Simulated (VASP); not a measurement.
# What goes wrong when LuSi2Rh2 is relaxed with a bad input, part 2 of 2

Aim: see how common mistakes in a VASP relaxation show up, on LuSi2Rh2. The starting structure is a measured crystal structure from the Crystallography Open Database. The first relaxation on each setting starts from this cell expanded by 3 % in volume.

VASP 6.6.1.

Results so far: reference 15.59 Å³ an atom.

## (5) Relaxation with a leftover external pressure of 100 kbar

Level of this step: PBEsol, 4f electrons in the core; plane waves and PAW (Lu_3, Rh_pv, Si) (VASP).

A slip made on purpose: a leftover external pressure of 100 kbar. Against step 2 the input has PSTRESS = 100 (also changed: NELM).

The input, INCAR:

```
SYSTEM = LuSi2Rh2
PREC = Accurate
ENCUT = 450
EDIFF = 1E-06
NELM = 60
ISMEAR = 1
SIGMA = 0.15
LREAL = .FALSE.
ALGO = Normal
GGA = PS
NBANDS = 29
LASPH = .TRUE.
LORBIT = 11
LWAVE = .FALSE.
LCHARG = .FALSE.
KPAR = 8
IBRION = 2
NSW = 50
ISIF = 3
EDIFFG = -0.006
PSTRESS = 100
```

The input, POSCAR:

```
LuSi2Rh2
1.0
   -4.0446560444      0.0000000000      0.0000000000
    0.0000000000      4.0446560444      0.0000000000
    2.0223280222     -2.0223280222     -4.9636665314
Lu Rh Si
1 2 2
Direct
    0.0000000000      0.0000000000      0.0000000000
    0.2500000000      0.7500000000      0.5000000000
    0.7500000000      0.2500000000      0.5000000000
    0.3620000000      0.3620000000      0.7240000000
    0.6380000000      0.6380000000      0.2760000000
```

The input, KPOINTS:

```
Automatic mesh
0
Gamma
8 8 8
0 0 0
```

PAW data sets: Lu_3, Rh_pv and Si (PBE family, release 64).

On the command line:

```console
> mpirun -np 8 vasp_std
```

Numbers of over 12 decimals in the logs are rounded to 6 here.

Output:

```text
[... set-up lines as in an earlier step ...]
 entering main loop
       N       E                     dE             d eps       ncg     rms          rms(c)
DAV:   1     0.348981671400E+03    0.34898E+03   -0.24028E+04  5538   0.162E+03
DAV:   2    -0.236988096076E+02   -0.37268E+03   -0.35973E+03  5484   0.650E+02
DAV:   3    -0.393059477464E+02   -0.15607E+02   -0.15008E+02  5612   0.109E+02
DAV:   4    -0.395805829989E+02   -0.27464E+00   -0.27296E+00  5290   0.113E+01
[...]
DAV:  12    -0.378328006193E+02   -0.83766E-05   -0.14792E-04  5703   0.119E-01    0.338E-02
DAV:  13    -0.378327862036E+02    0.14416E-04   -0.47054E-05  4837   0.561E-02    0.626E-03
DAV:  14    -0.378327860763E+02    0.12726E-06   -0.24226E-06  3260   0.976E-03
   1 F= -.32764569E+02 E0= -.32763373E+02  d E =-.327646E+02
[... from here on, the cycles between the ionic steps are left out ...]
   2 F= -.33382447E+02 E0= -.33382189E+02  d E =-.617878E+00
   3 F= -.33414453E+02 E0= -.33415222E+02  d E =-.649884E+00
   4 F= -.33388482E+02 E0= -.33389214E+02  d E =0.259713E-01
   5 F= -.33620529E+02 E0= -.33620438E+02  d E =-.206076E+00
   6 F= -.33636800E+02 E0= -.33636656E+02  d E =-.162713E-01
   7 F= -.33646164E+02 E0= -.33645974E+02  d E =-.256353E-01
   8 F= -.33650120E+02 E0= -.33649908E+02  d E =-.395635E-02
   9 F= -.33651023E+02 E0= -.33650780E+02  d E =-.485916E-02
  10 F= -.33651122E+02 E0= -.33650873E+02  d E =-.989397E-04
  11 F= -.33651146E+02 E0= -.33650898E+02  d E =-.122652E-03
  12 F= -.33651145E+02 E0= -.33650898E+02  d E =-.122243E-03
  13 F= -.33651147E+02 E0= -.33650899E+02  d E =-.123421E-03
  14 F= -.33651152E+02 E0= -.33650902E+02  d E =-.498897E-05
  15 F= -.33651158E+02 E0= -.33650910E+02  d E =-.111840E-04
[...]
reached required accuracy - stopping structural energy minimisation
```

It took 88 s on 8 MPI ranks of Intel Xeon 6975P-C (Granite Rapids), shared host; peak memory 2.2 GiB.

From OUTCAR (step 5):

```text
  Total        4.6358588      4.6358588      4.6266312      0.0000000      0.0000000     -0.0000000
  in kB      100.2102714    100.2102714    100.0108034      0.0000000      0.0000000     -0.0000000
  external PRESSURE =       0.1437821 kB  Pullay stress =     100.0000000 kB

 POSITION                                       TOTAL-FORCE (eV/Angst)
 -----------------------------------------------------------------------------------
     -0.00000     -0.00000     -0.00000         0.000000     -0.000000      0.000000
      0.00000      1.95830     -2.41590        -0.000000     -0.000000      0.000000
     -1.95830      0.00000     -2.41590         0.000000      0.000000      0.000000
     -0.00000      0.00000     -3.68378         0.000000     -0.000000     -0.001876
     -1.95830      1.95830     -1.14801        -0.000000      0.000000      0.001876
 -----------------------------------------------------------------------------------
    total drift:                               -0.000000      0.000000     -0.000000

  FREE ENERGIE OF THE ION-ELECTRON SYSTEM (eV)
  ---------------------------------------------------
  free  energy   TOTEN  =       -38.2772892493 eV

  energy  without entropy=      -38.2765444120  energy(sigma->0) =      -38.27704097

[... 2 parts as in an earlier step ...]

[... 2 further parts left out ...]
[key lines of the parts left out:]
E-fermi :   9.5112
```

Logs of long relaxations may skip ionic steps without a mark.

With a leftover external pressure of 100 kbar the cell ends at 14.824 Å³ an atom, -4.92 % from the reference.

## (6) Relaxation with a loose energy criterion for the relaxation

A slip made on purpose: a loose energy criterion for the relaxation. Against step 2 the input has EDIFFG = 0.1 (also changed: NELM).

Changes to INCAR since step 5:

```diff
@@ -19,3 +19,2 @@
 ISIF = 3
-EDIFFG = -0.006
-PSTRESS = 100
+EDIFFG = 0.1
```

POSCAR is that of step 5.

KPOINTS is that of step 5.

On the command line:

```console
> mpirun -np 8 vasp_std
```

Output:

```text
[... set-up lines as in an earlier step ...]
 entering main loop
       N       E                     dE             d eps       ncg     rms          rms(c)
[... 14 cycles as in an earlier step ...]
   1 F= -.37832786E+02 E0= -.37831590E+02  d E =-.378328E+02
[...]
2 F= -.38272591E+02 E0= -.38273607E+02  d E =-.439805E+00
[...]
3 F= -.38277585E+02 E0= -.38278349E+02  d E =-.444799E+00
[...]
4 F= -.38118900E+02 E0= -.38119241E+02  d E =0.158685E+00
[...]
5 F= -.38379332E+02 E0= -.38379067E+02  d E =-.101747E+00
[...]
reached required accuracy - stopping structural energy minimisation
```

The job ended after 38 s (8 MPI ranks; peak memory 2.2 GiB; 3.9 min of CPU time).

Parts of OUTCAR (step 6):

```text
  Total       -1.0868148     -1.0868148      0.4855645      0.0000000      0.0000000      0.0000000
  in kB      -22.2278812    -22.2278812      9.9309198      0.0000000      0.0000000      0.0000000
  external PRESSURE =     -11.5082809 kB  Pullay stress =       0.0000000 kB

 POSITION                                       TOTAL-FORCE (eV/Angst)
 -----------------------------------------------------------------------------------
      0.00000     -0.00000     -0.00000        -0.000000     -0.000000      0.000000
      0.00000      2.00458     -2.43686         0.000000      0.000000     -0.000000
     -2.00458      0.00000     -2.43686        -0.000000     -0.000000      0.000000
     -0.00000      0.00000     -3.71104        -0.000000     -0.000000      0.348171
     -2.00458      2.00458     -1.16267        -0.000000     -0.000000     -0.348171
 -----------------------------------------------------------------------------------
    total drift:                               -0.000000      0.000000     -0.000000

  FREE ENERGIE OF THE ION-ELECTRON SYSTEM (eV)
  ---------------------------------------------------
  free  energy   TOTEN  =       -38.3793320332 eV

  energy  without entropy=      -38.3785371884  energy(sigma->0) =      -38.37906708

[... 2 parts as in an earlier step ...]

[... 2 further parts left out ...]
[key lines of the parts left out:]
E-fermi :   8.8651
```

With a loose energy criterion for the relaxation the cell ends at 15.667 Å³ an atom, +0.49 % from the reference, a by +0.6 % and c by -0.8 %.

## (7) All runs side by side

| run | ended | volume (Å³/atom) | change (%) | pressure left (GPa) | core minutes |
| --- | --- | --- | --- | --- | --- |
| reference | converged | 15.591 | - | -0.03 | 12.7 |
| a cutoff far too low | stopped by VASP | - | - | - | 1.17 |
| low precision and a small cutoff | stopped by VASP | - | - | - | 5.87 |
| a leftover external pressure of 100 kbar | converged | 14.824 | -4.92 | 10.01 | 11.7 |
| a loose energy criterion for the relaxation | converged | 15.667 | 0.49 | -1.15 | 5.07 |

Core minutes are wall time times ranks, summed over the relaxations behind a row (those for a bulk modulus apart), on shared hosts.

## (8) What came out

```
volume of the reference                                                   : 15.59 Å³/atom
volume against the reference, a leftover external pressure of 100 kbar    : -4.92 %
volume against the reference, a loose energy criterion for the relaxation : +0.49 %
run with a cutoff far too low                                             : stopped by VASP
run with low precision and a small cutoff                                 : stopped by VASP
```

**Reading.** VASP stopped by itself in the runs with a cutoff far too low and low precision and a small cutoff. Finished, but with signs in the output that stand out against the reference: a leftover external pressure of 100 kbar, with the volume changed by -4.9 % (signs: the Pulay stress that OUTCAR prints, which here is the typed pressure); a loose energy criterion for the relaxation, with the volume changed by +0.5 %, a by +0.6 % and c by -0.8 % (signs: a stress of up to 2.2 GPa and forces of up to 0.35 eV/Å). The reference was restarted once and the runs with a slip weren't, so their cells may not have settled fully. Further runs on this material are not shown.

[Lines on the potential files, build, host, timing and source positions are cut from VASP's logs without a mark.]

[Logs are printed without paths, hosts, clocks, repeated set-up lines and the standing remarks that a program may print on its own settings, such as how far it seeks lower states.]

[Hosts, paths, dates, database ids (printed as entryN), source tags and the programs' standing remarks are cut or masked in the printed files.]
